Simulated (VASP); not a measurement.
# Si (P6/mmm) in VASP: further runs, part 2 of 2

VASP 6.6.1. Earlier steps stand in the parts before.

## Step 4: Single point, LDA (strain +0.030 along x and y, +0.015 along z, atoms carried along)

File INCAR:

```
PREC     = Accurate       # precision mode
ENCUT    = 520            # plane-wave cutoff, eV
EDIFF    = 1E-6           # SCF threshold, eV
ISMEAR   = 0              # smearing method
SIGMA    = 0.15           # smearing width, eV
LREAL    = F              # projectors in reciprocal space
LASPH    = T              # aspherical terms in the spheres
NELM     = 100            # most SCF steps
ALGO     = Normal         # electronic algorithm
ISIF     = 2              # what is computed and relaxed
LWAVE    = F              # write WAVECAR
LCHARG   = F              # write CHGCAR
NBANDS   = 8              # bands
```

File KPOINTS:

```
regular mesh
0
Gamma
  24 24 20
```

File POSCAR:

```
Si
1.0
    2.6991590993      0.0000000000      0.0000000000
   -1.3495795497      2.3375403489      0.0000000000
    0.0000000000      0.0000000000      2.5033497058
Si
1
Direct
    0.0000000000      0.0000000000      0.0000000000
```

Potentials or basis: VASP PAW LDA potentials, release 64 (Si).

The run is started by

```sh
> cat potpaw_LDA.64/Si/POTCAR > POTCAR
> mpirun -np 1 vasp_std > vasp.out
```

OUTCAR:

```text
PREC = Accurate
   ENCUT = 520
   EDIFF = 1E-6
   ISMEAR = 0
   LREAL = F
   LASPH = T
   NELM = 100
   ISIF = 2

 ion  position               nearest neighbor table
   1  0.000  0.000  0.000-

  LATTYP: Found a hexagonal cell.
 ALAT       =     2.6991590993
 C/A-ratio  =     0.9274554088

  Lattice vectors:

 A1 = (   2.6991590993,   0.0000000000,   0.0000000000)
 A2 = (  -1.3495795497,   2.3375403489,   0.0000000000)
 A3 = (   0.0000000000,   0.0000000000,   2.5033497058)

Analysis of symmetry for initial positions (statically):
=====================================================================
 Subroutine PRICEL returns:
 Original cell was already a primitive cell.

 Routine SETGRP: Setting up the symmetry group for a
 hexagonal supercell.

 Subroutine GETGRP returns: Found 24 space group operations
 (whereof 24 operations were pure point group operations)
 out of a pool of 24 trial point group operations.

The static configuration has the point symmetry D_6h.

Analysis of symmetry for dynamics (positions and initial velocities):
=====================================================================
 Subroutine PRICEL returns:
 Original cell was already a primitive cell.

 Routine SETGRP: Setting up the symmetry group for a
 hexagonal supercell.

 Subroutine GETGRP returns: Found 24 space group operations
 (whereof 24 operations were pure point group operations)
 out of a pool of 24 trial point group operations.

The dynamic configuration has the point symmetry D_6h.

 Subroutine INISYM returns: Found 24 space group operations
 (whereof 24 operations are pure point group operations),
 and found     1 'primitive' translations

----------------------------------------------------------------------------------------

                                     Primitive cell

  volume of cell :      15.7946

  direct lattice vectors                    reciprocal lattice vectors
     2.699159099  0.000000000  0.000000000     0.370485756  0.213900051  0.000000000
    -1.349579550  2.337540349  0.000000000     0.000000000  0.427800102  0.000000000
     0.000000000  0.000000000  2.503349706     0.000000000  0.000000000  0.399464764

  length of vectors
     2.699159099  2.699159099  2.503349706     0.427800102  0.427800102  0.399464764

  position of ions in fractional coordinates (direct lattice)
     0.000000000  0.000000000  0.000000000

  ion indices of the primitive-cell ions
   primitive index   ion index
                 1           1

----------------------------------------------------------------------------------------

 KPOINTS: regular mesh

Automatic generation of k-mesh.
 Grid dimensions read from file:
 generate k-points for:   24   24   20

 Generating k-lattice:

  Cartesian coordinates                     Fractional coordinates (reciprocal lattice)
     0.015436907  0.008912502  0.000000000     0.041666667  0.000000000  0.000000000
     0.000000000  0.017825004  0.000000000     0.000000000  0.041666667  0.000000000
     0.000000000  0.000000000  0.019973238     0.000000000  0.000000000  0.050000000

  Length of vectors
     0.017825004  0.017825004  0.019973238

  Shift w.r.t. Gamma in fractional coordinates (k-lattice)
     0.000000000  0.000000000  0.000000000

 Subroutine IBZKPT returns following result:
 ===========================================

 Found    671 irreducible k-points:

 Following reciprocal coordinates:
            Coordinates               Weight
  0.000000  0.000000  0.000000      1.000000
  0.041667  0.000000  0.000000      6.000000
  0.083333  0.000000  0.000000      6.000000
  0.125000  0.000000  0.000000      6.000000
  0.166667 -0.000000  0.000000      6.000000
  0.208333  0.000000  0.000000      6.000000
[... 16 lines left out ...]
  0.416667  0.041667  0.000000     12.000000
  0.458333  0.041667  0.000000     12.000000
 [... further k-points ...]
   k-points           NKPTS =    671   k-points in BZ     NKDIM =    671   number of bands    NBANDS=      8
   number of dos      NEDOS =    301   number of ions     NIONS =      1
   total plane-waves  NPLWV =   8000
   dimension x,y,z NGX =    20 NGY =   20 NGZ =   20
   dimension x,y,z NGXF=    40 NGYF=   40 NGZF=   40
   ions per type =               1
   NGX,Y,Z   is equivalent  to a cutoff of  12.32, 12.32, 13.28 a.u.
   NGXF,Y,Z  is equivalent  to a cutoff of  24.64, 24.64, 26.56 a.u.
 SYSTEM =  unknown system
   PREC   = accura    normal or accurate (medium, high low for compatibility)
   ISTART =      0    job   : 0-new  1-cont  2-samecut
   ICHARG =      2    charge: 1-file 2-atom 10-const
   ISPIN  =      1    spin polarized calculation?
   LNONCOLLINEAR =      F non collinear calculations
   LSORBIT =      F    spin-orbit coupling
   LASPH  =      T    aspherical Exc in radial PAW
   ENCUT  =  520.0 eV  38.22 Ry    6.18 a.u.   5.02  5.02  4.65*2*pi/ulx,y,z
   NELM   =    100;   NELMIN=  2; NELMDL= -5     # of ELM steps
   EDIFF  = 0.1E-05   stopping-criterion for ELM
   LREAL  =      F    real-space projection
   EDIFFG = 0.1E-04   stopping-criterion for IOM
   NSW    =      0    number of steps for IOM
   IBRION =     -1    ionic relax: 0-MD 1-quasi-New 2-CG
   NFREE  =      0    steps in history (QN), initial steepest desc. (CG)
   ISIF   =      2    stress and relaxation
   ISYM   =      2    0-nonsym 1-usesym 2-fastsym
   POTIM  = 0.5000    time-step for ionic-motion
   TEBEG  =    0.0;   TEEND  =   0.0 temperature during run
   PSTRESS=    0.0 pullay stress
   NELECT =       4.0000    total number of electrons
   NUPDOWN=      -1.0000    fix difference up-down
   EMIN   =  10.00;   EMAX   =-10.00  energy-range for DOS
   EFERMI =   0.00;   METHOD = LEGACY
   ISMEAR =     0;   SIGMA  =   0.15  broadening in eV -4-tet -1-fermi 0-gaus
   EFERMI_NEDOS =   21; number of points for ismear=-14 and -15
   IALGO  =     38    algorithm
   IMIX   =      4    mixing-type and parameters
     AMIX     =   0.40;   BMIX     =  1.00
     AMIX_MAG =   1.60;   BMIX_MAG =  1.00
  volume/ion in A,a.u.               =      15.79       106.59
  Fermi-wavevector in a.u.,A,eV,Ry     =   1.035758  1.957300 14.596268  1.072795
  Thomas-Fermi vector in A             =   2.170117
   LORBIT       =      0    0 simple, 1 ext, 2 COOP (PROOUT), +10 PAW based schemes
   GGA     = CA    functional components
   LHFCALC =     F    Hartree Fock is set to
   AEXX    =    0.0000 exact exchange contribution
   IVDW    =     0    specifies the selected vdW correction
   LEPSILON=     F    determine dielectric tensor
   LRPA    =     F    only Hartree local field effects (RPA)
 non-spin polarized calculation
 Gauss-broadening in eV      SIGMA  =   0.15
  energy-cutoff  :      520.00
  volume of cell :       15.79
 maximum number of plane-waves:       441
 NGX is ok and might be reduce to    20
   NGX =  9   NGY =  9   NGZ =  9

 number of electron       4.0000000 magnetization

 Free energy of the ion-electron system (eV)
  ---------------------------------------------------
  ext. energy  EPLUGINS =         0.00000000
  ---------------------------------------------------
  free energy    TOTEN  =        -5.70724288 eV

  energy without entropy =       -5.70240086  energy(sigma->0) =       -5.70482187

 E-fermi :   8.7460     XC(G=0): -10.8554

 val. band max:        8.7362618681   @ k =   0.3750   0.0833   0.5000
 cond. band min:       8.7579942034   @ k =   0.3750   0.0417   0.4000
 fundamental gap:      0.0217323353
 Fermi energy:         8.7459908726

 k-point     1 :       0.0000    0.0000    0.0000
  band No.  band energies     occupation
      1      -4.7297      2.00000
      2      16.3300      0.00000
      3      16.5724      0.00000
      4      17.9155      0.00000
      5      17.9155      0.00000
      6      20.5449      0.00000
      7      20.5449      0.00000
      8      25.8333      0.00000

 k-point     2 :       0.0417    0.0000    0.0000
  band No.  band energies     occupation
      1      -4.6840      2.00000
      2      16.0118      0.00000
      3      16.6103      0.00000
      4      17.6365      0.00000
      5      17.8209      0.00000
      6      20.4765      0.00000
      7      20.9036      0.00000
      8      26.3296      0.00000
[... 221 lines left out ...]
 k-point    23 :       0.4167    0.0417    0.0000
  band No.  band energies     occupation
      1       0.2002      2.00000
      2       3.6047      2.00000
      3      12.6033      0.00000
      4      15.9913      0.00000
      5      20.3722      0.00000
      6      24.1946      0.00000
      7      24.4139      0.00000
      8      28.0849      0.00000

 k-point    24 :       0.4583    0.0417    0.0000
  band No.  band energies     occupation
      1       1.0128      2.00000
      2       2.6308      2.00000
      3      12.5230      0.00000
      4      15.9230      0.00000
      5      20.7650      0.00000
      6      23.8901      0.00000
      7      24.7239      0.00000
      8      27.4859      0.00000

 [... further k-points ...]
[... 5 lines left out ...]
  --------------------------------------------------------------------------------------
  -------------------------------------------------------------------------------------
  Total       -0.8024677     -0.8024677     -0.6470009      0.0000000      0.0000000      0.0000000
  in kB      -81.4008634    -81.4008635    -65.6305908      0.0000000      0.0000000      0.0000000
  external PRESSURE =     -76.1441059 kB  Pullay stress =       0.0000000 kB

 VOLUME and BASIS-vectors are now :
 -----------------------------------------------------------------------------
  energy-cutoff  :      520.00
  volume of cell :       15.79
      direct lattice vectors                 reciprocal lattice vectors
     2.699159099  0.000000000  0.000000000     0.370485756  0.213900051  0.000000000
    -1.349579550  2.337540349  0.000000000     0.000000000  0.427800102  0.000000000
     0.000000000  0.000000000  2.503349706     0.000000000  0.000000000  0.399464764

 POSITION                                       TOTAL-FORCE (eV/Angst)
 -----------------------------------------------------------------------------------
      0.00000      0.00000      0.00000         0.000000      0.000000      0.000000
 -----------------------------------------------------------------------------------
    total drift:                               -0.000000     -0.000000      0.000000

  FREE ENERGIE OF THE ION-ELECTRON SYSTEM (eV)
  ---------------------------------------------------
  free  energy   TOTEN  =        -5.7072428780 eV

  energy  without entropy=       -5.7024008631  energy(sigma->0) =       -5.70482187
```

Run time: 37 s. Hardware: 1 thread of Intel Xeon Platinum 8488C (Sapphire Rapids), shared host; peak memory 0.17 GiB.

Results:

```yaml
Free_energy: -5.7072 eV
Pressure: -7.6 GPa
Band_gap_on_the_k_mesh: none (metal or under the smearing width)
```

Stress tensor (GPa, compression positive):
```
-8.14  0.00  0.00
 0.00 -8.14  0.00
 0.00  0.00 -6.56
```

Levels at points of the mesh, in eV from the Fermi level:
| k point | band 1 | band 2 | band 3 | band 4 | band 5 | band 6 | band 7 |
| --- | --- | --- | --- | --- | --- | --- | --- |
| (0.00, 0.00, 0.00) | -13.48 | 7.58 | 7.83 | 9.17 | 9.17 | 11.80 | 11.80 |
| (0.50, 0.00, 0.00) | -7.58 | -6.36 | 4.56 | 6.34 | 12.06 | 15.04 | 16.04 |
| (0.00, 0.00, 0.50) | -8.78 | -6.71 | 12.47 | 12.47 | 14.49 | 14.49 | 15.68 |
| (0.50, 0.00, 0.50) | -2.63 | -2.13 | -2.11 | 1.77 | 7.99 | 11.67 | 11.93 |

## Step 5: Single point, LDA (strain +0.030 along x and y, +0.030 along z, atoms carried along)

File INCAR:

```
SYSTEM = Si
ALGO = Normal ; EDIFF = 1E-6
ENCUT = 520 ; ISIF = 2
ISMEAR = 0 ; LASPH = .TRUE.
LCHARG = .FALSE. ; LREAL = .FALSE.
LWAVE = .FALSE. ; NBANDS = 8
NELM = 100 ; PREC = Accurate
SIGMA = 0.15
```

File KPOINTS:

```
k-points
0
G
  24 24 20
  0 0 0
```

Edit POSCAR of step 4 so:

```diff
@@ -4,3 +4,3 @@
    -1.3495795497      2.3375403489      0.0000000000
-    0.0000000000      0.0000000000      2.5033497058
+    0.0000000000      0.0000000000      2.5403450217
 Si
```

The run is started by

```sh
> cat potpaw_LDA.64/Si/POTCAR > POTCAR
> mpirun -np 1 vasp_std > vasp.out
```

It took 28 s on 1 thread of Intel Xeon Platinum 8488C (Sapphire Rapids), shared host; peak memory 0.17 GiB.

Results (log left out):

* Free energy: -5.6954 eV
* Pressure: -8.8 GPa
* Band gap on the k mesh: none (metal or under the smearing width)

Stress tensor (GPa, compression positive):
```
-8.35  0.00  0.00
 0.00 -8.35  0.00
 0.00  0.00 -9.78
```

Levels at points of the mesh, in eV from the Fermi level:
| k point | band 1 | band 2 | band 3 | band 4 | band 5 | band 6 | band 7 |
| --- | --- | --- | --- | --- | --- | --- | --- |
| (0.00, 0.00, 0.00) | -13.35 | 7.31 | 7.46 | 9.29 | 9.29 | 11.90 | 11.90 |
| (0.50, 0.00, 0.00) | -7.43 | -6.25 | 4.68 | 6.45 | 11.55 | 14.59 | 15.80 |
| (0.00, 0.00, 0.50) | -8.89 | -6.61 | 12.38 | 12.38 | 14.42 | 14.42 | 15.84 |
| (0.50, 0.00, 0.50) | -2.72 | -2.26 | -1.98 | 1.83 | 7.90 | 11.53 | 12.06 |

## Step 6: The runs side by side

| cell | gap on the mesh (eV) | pressure (GPa) |
| --- | --- | --- |
| strain +0.030 along x and y, +0.000 along z, atoms carried along | none | -6.2 |
| strain +0.015 along x and y, +0.030 along z, atoms carried along | none | -6.6 |
| strain +0.030 along x and y, +0.015 along z, atoms carried along | none | -7.6 |
| strain +0.030 along x and y, +0.030 along z, atoms carried along | none | -8.8 |

Alike in all rows: task single point; level LDA; potentials or basis VASP PAW LDA potentials, release 64 (Si); no spin polarisation; k mesh 24 × 24 × 20; cutoff (eV) 520; smearing gaussian 0.15 eV.

Total energies depend on the potentials used, so only differences within one code and one set of settings carry meaning.
